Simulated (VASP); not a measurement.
**CaGe2Pd2 under changes of volume**

One of the cells (19.153 Å³/atom); the others are scaled copies at fixed shape and fractional positions:

```
Pd Ge Ca
1.0
    -2.16885    2.16885    5.08954
     2.16885   -2.16885    5.08954
     2.16885    2.16885   -5.08954
Pd Ge Ca
2 2 1
Direct
  0.25000 0.75000 0.50000
  0.75000 0.25000 0.50000
  0.62379 0.62379 0.00000
  0.37621 0.37621 0.00000
  0.00000 0.00000 0.00000
```


```yaml
Program: VASP 6.6.1
Functional: PBE
Potentials_or_basis: VASP PAW PBE potentials, release 64 (Pd, Ge_d, Ca_sv)
Cutoff: 520 eV
k_mesh: 9 × 9 × 9
Occupations: fermi-dirac, width 0.05 eV
Spin: no spin polarisation
```

```tsv
volume (Å³/atom)	energy over the lowest point (meV/atom)	pressure (GPa)	largest force (eV/Å)
17.650	49.30	10.5	0.527
18.026	28.07	7.6	0.371
18.401	13.23	5.0	0.229
19.153	0.00	0.7	0.021
19.528	?	?	?
19.904	4.90	-2.8	0.230
```

Q: What does the run at 19.528 Å³/atom give?

A: Energy over the lowest point 0.44 meV/atom; pressure -1.2 GPa; largest force 0.131 eV/Å.

Worked out: A Birch-Murnaghan fit of order 3 (a polynomial in V^(-2/3)) to the other rows has its minimum at 19.30 Å³/atom with B0 = V·E''(V) = 95 GPa and B' = 4.9 at fixed shape and positions, which overstates the stiffness. It gives 0.43 meV/atom at 19.528 Å³/atom, against the run's 0.44, and -dE/dV = -1.1 GPa, against -1.2.

Energies are extrapolated to zero smearing.

Run times: 6 timed runs behind this (PBE equation of state; inputs of 5 atoms) took 3.7 to 3.9 min of wall time each (median 3.8 min), on one MPI rank of Intel Xeon 6975P-C (Granite Rapids). Launch command: `mpirun -np 1 vasp_std > vasp.out`. The hosts were shared, so the times are rough.
